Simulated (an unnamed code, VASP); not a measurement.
# Cross-check of SnS between VASP and the unnamed code

Wanted: the spread between two codes on one cell, functional and k mesh. The cell is taken from a series of VASP runs on this material, whose earlier steps may have relaxed, scaled or displaced it; both programs get it as it stands.

Calculated with the unnamed code; plane waves, with VASP 6.6.1 beside it; band structure at HSE06, spin-orbit coupling.

**1. The starting structure**

It takes space group Fm-3m (No. 225, cubic). Conventional cell: a = 5.800 Å, b = 5.800 Å, c = 5.800 Å, α = 90.00°, β = 90.00°, γ = 90.00°. Sn has 6 S at 2.90 Å nearest. S has 6 Sn at 2.90 Å nearest. Farther neighbours and most contacts between anions are not listed.

As a file:

```cif
data_structure
_symmetry_space_group_name_H-M 'P 1'
_symmetry_Int_Tables_number 1
_cell_length_a 4.1012
_cell_length_b 4.1012
_cell_length_c 4.1012
_cell_angle_alpha 60.000
_cell_angle_beta 60.000
_cell_angle_gamma 60.000
_cell_volume 48.78
loop_
_atom_site_label
_atom_site_type_symbol
_atom_site_fract_x
_atom_site_fract_y
_atom_site_fract_z
_atom_site_occupancy
Sn1 Sn 0.50000 0.50000 0.50000 1
S2 S 0.00000 0.00000 0.00000 1
```

**2. The unnamed code: band structure, HSE06, spin-orbit coupling**

The unnamed code runs on its fully relativistic PAW (standard-fr) files.

The same path points are solved in both programs, so levels can be compared one by one.

Contents of input.yaml:

```yaml
crystal:
  lattice:
    - [0.0, 2.9, 2.9]
    - [2.9, 0.0, 2.9]
    - [2.9, 2.9, 0.0]
  atoms:
    - { symbol: Sn, position: [0.5, 0.5, 0.5] }
    - { symbol: S, position: [0.0, 0.0, 0.0] }
hamiltonian:
  xc: { exchange: pbe, correlation: pbe, exx: { coeff: 0.25, omega: 0.2 } }
  pseudopotentials: { kind: paw_fr }
magnetization:
  noncollinear: true
  spin_orbit: true
kpoints:
  mp_grid: { grid: [4, 4, 4] }
  band_path:
    path:
      - [0.0, 0.0, 0.0]
      - [0.5, 0.0, 0.5]
      - [0.5, 0.22222, 0.72222]
      - [0.40278, 0.34722, 0.75]
      - [0.125, 0.125, 0.25]
      - [0.27778, 0.27778, 0.27778]
      - [0.55556, 0.38889, 0.55556]
      - [0.58333, 0.25, 0.66667]
      - [0.5, 0.30556, 0.69444]
      - [0.5, 0.47222, 0.52778]
      - [0.48611, 0.48611, 0.52778]
      - [0.625, 0.25, 0.625]
      - [0.5, 0.0, 0.5]
    npoints: 1
scf:
  occupations: { method: gaussian, width: 0.03 }
  n_extra_bands: 14
output:
  forces: true
  stress: true
  eigenvalues: true
```

Launch:

```
$ dft run input.yaml --threads 4 --pin off --max-ram 9216MiB --backend cpu --events-out ev --progress --plain --runs-dir out
```

Numbers of over 12 decimals in the logs are rounded to 6 here.

The log of the run:

```text
Warning: output.stress: scf.convergence.dr2_threshold = 1e-7 eV (the SCF's general default) is looser than the 2e-10 eV advised for a printed stress (1e-10 eV for each atom of the cell: 2). What an SCF threshold leaves in a stress goes as its square root, and in the free energy as the threshold itself, and one threshold admits the most on a small cell: [figures from the program's tests cut] Set scf.convergence.dr2_threshold to 2e-10 eV or tighter. The threshold is an SCF's pass mark: one that does not reach it within its budget of iterations ends unconverged, or closes short of it on a stop that the run arms, and scf.convergence.dr2_threshold's page says what that costs each kind of run
Warning: output.stress: scf.exx.energy_threshold = 1e-6 eV is looser than the 2e-8 eV advised for a stress under a hybrid functional (1e-8 eV for each atom of the cell: 2). Every SCF of the exchange loop can meet its threshold on dr2 while the loop round them stops early: no threshold on dr2 bounds what that leaves in the stress. Set scf.exx.energy_threshold to 2e-8 eV or tighter. The threshold is the loop's pass mark: a loop that does not reach it within its budget of cycles ends unconverged, and scf.exx.energy_threshold's page has the law
scf.n_extra_bands = 14 over 20 filled bands (N_el = 20.0): the run solves 34 bands
Engine: dft, aarch64-unknown-linux-gnu
Pseudopotentials: kind: paw_fr
Pseudopotential: Sn, paw_fr, valence charge 14, recommended cutoff 420 eV (normal), Sn.paw#standard-fr
Pseudopotential: S, paw_fr, valence charge 6, recommended cutoff 420 eV (normal), S.paw#standard-fr
Functional definition: unnamed
  parameter a_1 = 0.25
  parameter omega_1 = 0.2/angstrom
  exchange = pbe_x + (-a_1)*pbe_x_sr(omega_1) + a_1*exact_x_sr(omega_1)
  correlation = pbe_c
non-collinear run that drives no moment, with spin-orbit: no starting moment large enough to seed its density (crystal.atoms[].spin), no starting occupations that ask for one, no magnetisation constraint and no magnetic field, so the semilocal B_xc is pinned to zero
Crystal: 2 atoms, lattice volume = 48.778 Å³
Basis set: ecut = 420 eV, 941 PW (Γ), exchange–correlation on 60×60×60 points (8 copies of the dense FFT grid, shifted against one another)
Bands: 34, of which v1, the nominal top of the filled ones, is band 20 counted from 1 (19 counted from 0)
Symmetry: 48 space group operations + 48 with time reversal
Magnetic group: BNS 225.117 (UNI 1619), of the structure as read, at distance tolerance 3.7e-5 Å
k-points: 8 of 64
Projection manifold: j_resolved (fully-relativistic pseudo-atomic orbitals)
Non-local potential: Sn, projectors of the file, l = 0: 2, l = 1: 4, l = 2: 4, l = 3: 4
Non-local potential: S, projectors of the file, l = 0: 2, l = 1: 4, l = 2: 4
PAW form: soft (Blöchl's): semilocal exchange-correlation on the pseudo side does not see the compensation charge
PAW frozen core: Sn, regenerated for the run's functional, and the local potential with it (the file was generated under x = pbe(κ = 0.804, μ = 0.219515), c = pbe(β = 0.066725))
PAW frozen core: S, regenerated for the run's functional, and the local potential with it (the file was generated under x = pbe(κ = 0.804, μ = 0.219515), c = pbe(β = 0.066725))
PAW one-centre angular grid: Sn, 590 points (default); XC on 96 Gauss nodes
PAW one-centre angular grid: S, 110 points (default); XC on 64 Gauss nodes
Initial density: superposition of atomic densities (chi_scale 0.1, normalization cell, long waves kept (reshape's long-wave potential 0.00 eV rms))
Initial wavefunctions: pseudopotential atomic-orbital guess
Functional: x = pbe(κ = 0.804, μ = 0.219515), c = pbe(β = 0.066725), warm-up for x = pbe(κ = 0.804, μ = 0.219515) + 0.25 (exact − pbe) at short range (hse, ω = 0.2 Å⁻¹), c = pbe(β = 0.066725)
iter 1 solved again at ethr=9.10e-4 eV; its pass at ethr=1.00e-1 eV (dr2=1.82e-1 eV) is discarded
SCF iter   1: F=—  HF=-6929.302423 eV  |F-HF|=—  |Δ(HF+E_count)|=         —  Δρ=1.68e-2  dr2=1.79e-1  dr2_m=0.00e0 (ungated)  ethr=9.10e-4  |M|=0.00e0 ∫|m|=0.00e0 μB  |m|>n=0.0e0 m-floor=0.0e0 τ_xc=0.0e0  β_m=0.30  ⟨swp⟩=6.2  Hψ=1726  notcnv=0
preconditioner: auto → none  [insulator: Δε(μ)=0.569 eV  Ē_g=20.362 eV  σ=0.030 eV  W_gap=1.00  n_scr=14 (ndim 8)  ℏωp=23.8 eV  f_vac=0.000  D(μ)=0.00/eV (n_scr^D=0)]
SCF iter   2: F=—  HF=-6929.273869 eV  |F-HF|=—  |Δ(HF+E_count)|=   2.86e-2  Δρ=1.02e-2  dr2=4.27e-2  dr2_m=0.00e0 (ungated)  ethr=8.96e-4  |M|=0.00e0 ∫|m|=0.00e0 μB  |m|>n=0.0e0 m-floor=0.0e0 τ_xc=0.0e0  β_m=0.41  ⟨swp⟩=2.8  Hψ=566  notcnv=0  defer=2
SCF iter   3: F=—  HF=-6929.274489 eV  |F-HF|=—  |Δ(HF+E_count)|=   6.20e-4  Δρ=4.18e-3  dr2=6.75e-3  dr2_m=0.00e0 (ungated)  ethr=2.13e-4  |M|=0.00e0 ∫|m|=0.00e0 μB  |m|>n=0.0e0 m-floor=0.0e0 τ_xc=0.0e0  β_m=0.51  ⟨swp⟩=2.4  Hψ=552  notcnv=0  defer=4
iter 4 solved again at ethr=7.86e-7 eV; its pass at ethr=3.38e-5 eV (dr2=1.57e-4 eV) is discarded
SCF iter   4: F=—  HF=-6929.276151 eV  |F-HF|=—  |Δ(HF+E_count)|=   1.66e-3  Δρ=7.04e-4  dr2=1.63e-4  dr2_m=0.00e0 (ungated)  ethr=7.86e-7  |M|=0.00e0 ∫|m|=0.00e0 μB  |m|>n=0.0e0 m-floor=0.0e0 τ_xc=0.0e0  β_m=0.57  ⟨swp⟩=3.5  Hψ=1154  notcnv=0  defer=2
[...]
Exchange kernel: α = 0.2500, screened, ω = 0.2000 Å⁻¹, Wigner–Seitz truncation, v(0) = 1107.1454 eV·Å³, q-mesh 4×4×4, nearest image of the exchange supercell L = 16.40 Å, pair-density grid 15×15×15, without the augmentation charges, whose exchange is taken in its separable form by FFT convolution over the k-point mesh (sized by the pseudopotential files, 24×24×24 at the most), smooth part of the exact exchange by density-matrix convolution
Frozen-core exchange: fock
SCF iter   1: F=—  HF=-6929.528272 eV  |F-HF|=—  |Δ(HF+E_count)|=         —  Δρ=4.69e-3  dr2=8.88e-3  dr2_m=0.00e0 (ungated)  ethr=1.18e-7  |M|=0.00e0 ∫|m|=0.00e0 μB  |m|>n=0.0e0 m-floor=0.0e0 τ_xc=0.0e0  β_m=0.30  ⟨swp⟩=10.0  Hψ=1598  notcnv=0
preconditioner: auto → none  [insulator: Δε(μ)=0.598 eV  Ē_g=13.799 eV  σ=0.030 eV  W_gap=1.00  n_scr=14 (ndim 8)  ℏωp=16.8 eV  f_vac=0.000  D(μ)=0.00/eV (n_scr^D=0)]
SCF iter   2: F=—  HF=-6929.525216 eV  |F-HF|=—  |Δ(HF+E_count)|=   3.06e-3  Δρ=2.14e-3  dr2=2.08e-3  dr2_m=0.00e0 (ungated)  ethr=1.18e-7  |M|=0.00e0 ∫|m|=0.00e0 μB  |m|>n=0.0e0 m-floor=0.0e0 τ_xc=0.0e0  β_m=0.58  ⟨swp⟩=4.6  Hψ=840  notcnv=0
SCF iter   3: F=—  HF=-6929.528615 eV  |F-HF|=—  |Δ(HF+E_count)|=   3.40e-3  Δρ=6.94e-4  dr2=2.23e-4  dr2_m=0.00e0 (ungated)  ethr=1.18e-7  |M|=0.00e0 ∫|m|=0.00e0 μB  |m|>n=0.0e0 m-floor=0.0e0 τ_xc=0.0e0  β_m=0.58  ⟨swp⟩=4.0  Hψ=864  notcnv=0
SCF iter   4: F=—  HF=-6929.528551 eV  |F-HF|=—  |Δ(HF+E_count)|=   6.44e-5  Δρ=6.35e-5  dr2=4.94e-6  dr2_m=0.00e0 (ungated)  ethr=1.18e-7  |M|=0.00e0 ∫|m|=0.00e0 μB  |m|>n=0.0e0 m-floor=0.0e0 τ_xc=0.0e0  β_m=0.58  ⟨swp⟩=4.0  Hψ=614  notcnv=0
SCF iter   5: F=-6929.528574 eV  HF=-6929.528575 eV  |F-HF|=7.47e-7  |Δ(HF+E_count)|=   2.41e-5  Δρ=3.91e-5  dr2=1.19e-6  dr2_m=0.00e0 (ungated)  ethr=8.39e-9  |M|=0.00e0 ∫|m|=0.00e0 μB  |m|>n=0.0e0 m-floor=0.0e0 τ_xc=0.0e0  ⟨swp⟩=4.0  Hψ=726  notcnv=0
SCF 2 stopped early in 5 iterations: F = -6929.528574 eV  dr2 = 1.19e-6
hybrid outer 1: dexx = +4.291e-3 eV, tail = 3.74e-5 eV
Projection manifold: j_resolved (fully-relativistic pseudo-atomic orbitals)
Exchange kernel: α = 0.2500, screened, ω = 0.2000 Å⁻¹, Wigner–Seitz truncation, v(0) = 1107.1454 eV·Å³, q-mesh 4×4×4, nearest image of the exchange supercell L = 16.40 Å, pair-density grid 15×15×15, without the augmentation charges, whose exchange is taken in its separable form by FFT convolution over the k-point mesh (sized by the pseudopotential files, 24×24×24 at the most), smooth part of the exact exchange by density-matrix convolution
Frozen-core exchange: fock
SCF iter   1: F=—  HF=-6929.528382 eV  |F-HF|=—  |Δ(HF+E_count)|=         —  Δρ=2.70e-5  dr2=2.93e-7  dr2_m=0.00e0 (ungated)  ethr=9.34e-7  |M|=0.00e0 ∫|m|=0.00e0 μB  |m|>n=0.0e0 m-floor=0.0e0 τ_xc=0.0e0  β_m=0.30  ⟨swp⟩=4.2  Hψ=636  notcnv=0
preconditioner: auto → none  [insulator: Δε(μ)=0.584 eV  Ē_g=13.790 eV  σ=0.030 eV  W_gap=1.00  n_scr=14 (ndim 8)  ℏωp=16.8 eV  f_vac=0.000  D(μ)=0.00/eV (n_scr^D=0)]
SCF iter   2: F=—  HF=-6929.528383 eV  |F-HF|=—  |Δ(HF+E_count)|=   5.45e-7  Δρ=1.28e-5  dr2=4.45e-8  dr2_m=0.00e0 (ungated)  ethr=1.01e-9  |M|=0.00e0 ∫|m|=0.00e0 μB  |m|>n=0.0e0 m-floor=0.0e0 τ_xc=0.0e0  β_m=0.30  ⟨swp⟩=4.2  Hψ=772  notcnv=0
SCF iter   3: F=—  HF=-6929.528383 eV  |F-HF|=—  |Δ(HF+E_count)|=   3.75e-9  Δρ=7.10e-6  dr2=1.05e-8  dr2_m=0.00e0 (ungated)  ethr=2.13e-10  |M|=0.00e0 ∫|m|=0.00e0 μB  |m|>n=0.0e0 m-floor=0.0e0 τ_xc=0.0e0  β_m=0.64  ⟨swp⟩=2.1  Hψ=456  notcnv=0
SCF iter   4: F=-6929.528383 eV  HF=-6929.528383 eV  |F-HF|=1.99e-10  |Δ(HF+E_count)|=   1.95e-9  Δρ=5.38e-7  dr2=1.24e-9  dr2_m=0.00e0 (ungated)  ethr=4.69e-11  |M|=0.00e0 ∫|m|=0.00e0 μB  |m|>n=0.0e0 m-floor=0.0e0 τ_xc=0.0e0  ⟨swp⟩=2.5  Hψ=532  notcnv=0  defer=2
SCF 3 converged in 4 iterations: F = -6929.528383 eV  dr2 = 1.24e-9
  Residual-converged pass: ⟨swp⟩=3.0  Hψ=488  notcnv=0  max |occ|·‖R‖ = 2.4e-6 eV (tolerance 2.4e-6 eV)  dr2=1.33e-9  dr2_m=0.00e0 (ungated)  dr2_onsite=8.08e-12  max |Δocc| = 7.5e-50
hybrid outer 2: dexx = +3.131e-7 eV, tail = 5.90e-9 eV, Δε = 4.36e-3 eV (about 1.04e-4 eV left of the loop's levels)
NSCF: frozen V_eff on 13 k-points
hybrid SCF converged: 2 outer / 9 inner (+5 warm-up), last move |dexx| = 3.13e-7 eV, tail = 5.90e-9 eV
Magnetization: |M| = 0.0000 μB,  M = (+0.0000, +0.0000, +0.0000) μB
Absolute magnetization: 0.0000 μB (∫|m|)
  site 0: m = (+0.0000, +0.0000, +0.0000) μB, |m| = 0.0000 μB  (R = 1.20 Å)
  site 1: m = (+0.0000, +0.0000, +0.0000) μB, |m| = 0.0000 μB  (R = 1.20 Å)
Free energy (F): -6929.528382 eV
Frozen-core exchange: fock
Harris-Foulkes:  -6929.528382 eV  (|F-HF|=1.99e-10)
Internal energy: -6929.528382 eV  (E = F + TS)
E sigma→0 (E₀):  -6929.528382 eV
Fermi energy:    8.958563 eV
--- Per-component energies (eV) ---
  E_band       = -135.556442
  E_kinetic    = 289.339794
  E_local      = -1052.941779  (includes V_loc(G=0)·N_el)
  E_nonlocal   = -5.057684
  E_hartree    = 602.782517
  E_xc         = -378.528742
  E_vxc        = -147.011639  (∫ρ·V_xc dr)
  E_exx        = -47.455282  (= α·E_x^exact, valence–valence)
  E_paw        = -4790.170647  (= ΣΔE_a)
  E_vpaw       = -330.539751  (= ΣTr[D̂ρ^β])
  E_aug_tail   = 0.000001  (compensation charges beyond the density's cutoff)
  E_ewald      = -1547.667846
  E_core_change = 0.171283  (= ΣΔE_core)
  E_smearing   = -0.000000  (= −TS)
  E_closure    = 0.000002  (closes the sum)
  Σ components = -6929.528382   (vs F -6929.528382, Δ=0.00e0)
--- Forces (eV/Å), atoms counted from 1 ---
  atom   1  Sn     0.00000000    -0.00000000    -0.00000000
  atom   2  S     -0.00000000     0.00000000    -0.00000000
  max |Σ_I F_I| component: 2.00e-29 eV/Å
--- Stress (GPa, compression-positive) ---
       -1.720719       0.000000       0.000000
        0.000000      -1.720719       0.000000
        0.000000       0.000000      -1.720719
  P = ⅓ Tr σ = -1.7207 GPa (-17.207 kbar)
--- Band table (eV; the first three rows and the last of 8) ---
  k-point 0: bands = [... 16 lower, 5.4096, 5.4096, 5.4096, 5.4096, 13.5022, 13.5022, 14.3274, 14.3274, ... 10 higher]
  k-point 1: bands = [... 16 lower, 5.4795, 5.4795, 7.2761, 7.2761, 11.0768, 11.0768, 11.5919, 11.5919, ... 10 higher]
  k-point 2: bands = [... 16 lower, 5.5962, 5.5962, 8.6665, 8.6665, 9.2506, 9.2506, 10.1458, 10.1458, ... 10 higher]
  k-point 7: bands = [... 16 lower, 2.6849, 2.6849, 7.1703, 7.1703, 10.6508, 10.6508, 13.4977, 13.4977, ... 10 higher]
```

Wall time 82 s (4 threads of Arm Neoverse V2, shared host); peak memory 0.94 GiB; 4.9 min of CPU time.

(Part 1 of 2 ends here.)

[Lines on the potential files, build, host, timing and source positions are cut from VASP's logs without a mark.]

[Logs are printed without paths, hosts, clocks, repeated set-up lines and the standing remarks that a program may print on its own settings, such as how far it seeks lower states.]

[Hosts, paths, dates, database ids (printed as entryN), source tags and the programs' standing remarks are cut or masked in the printed files.]
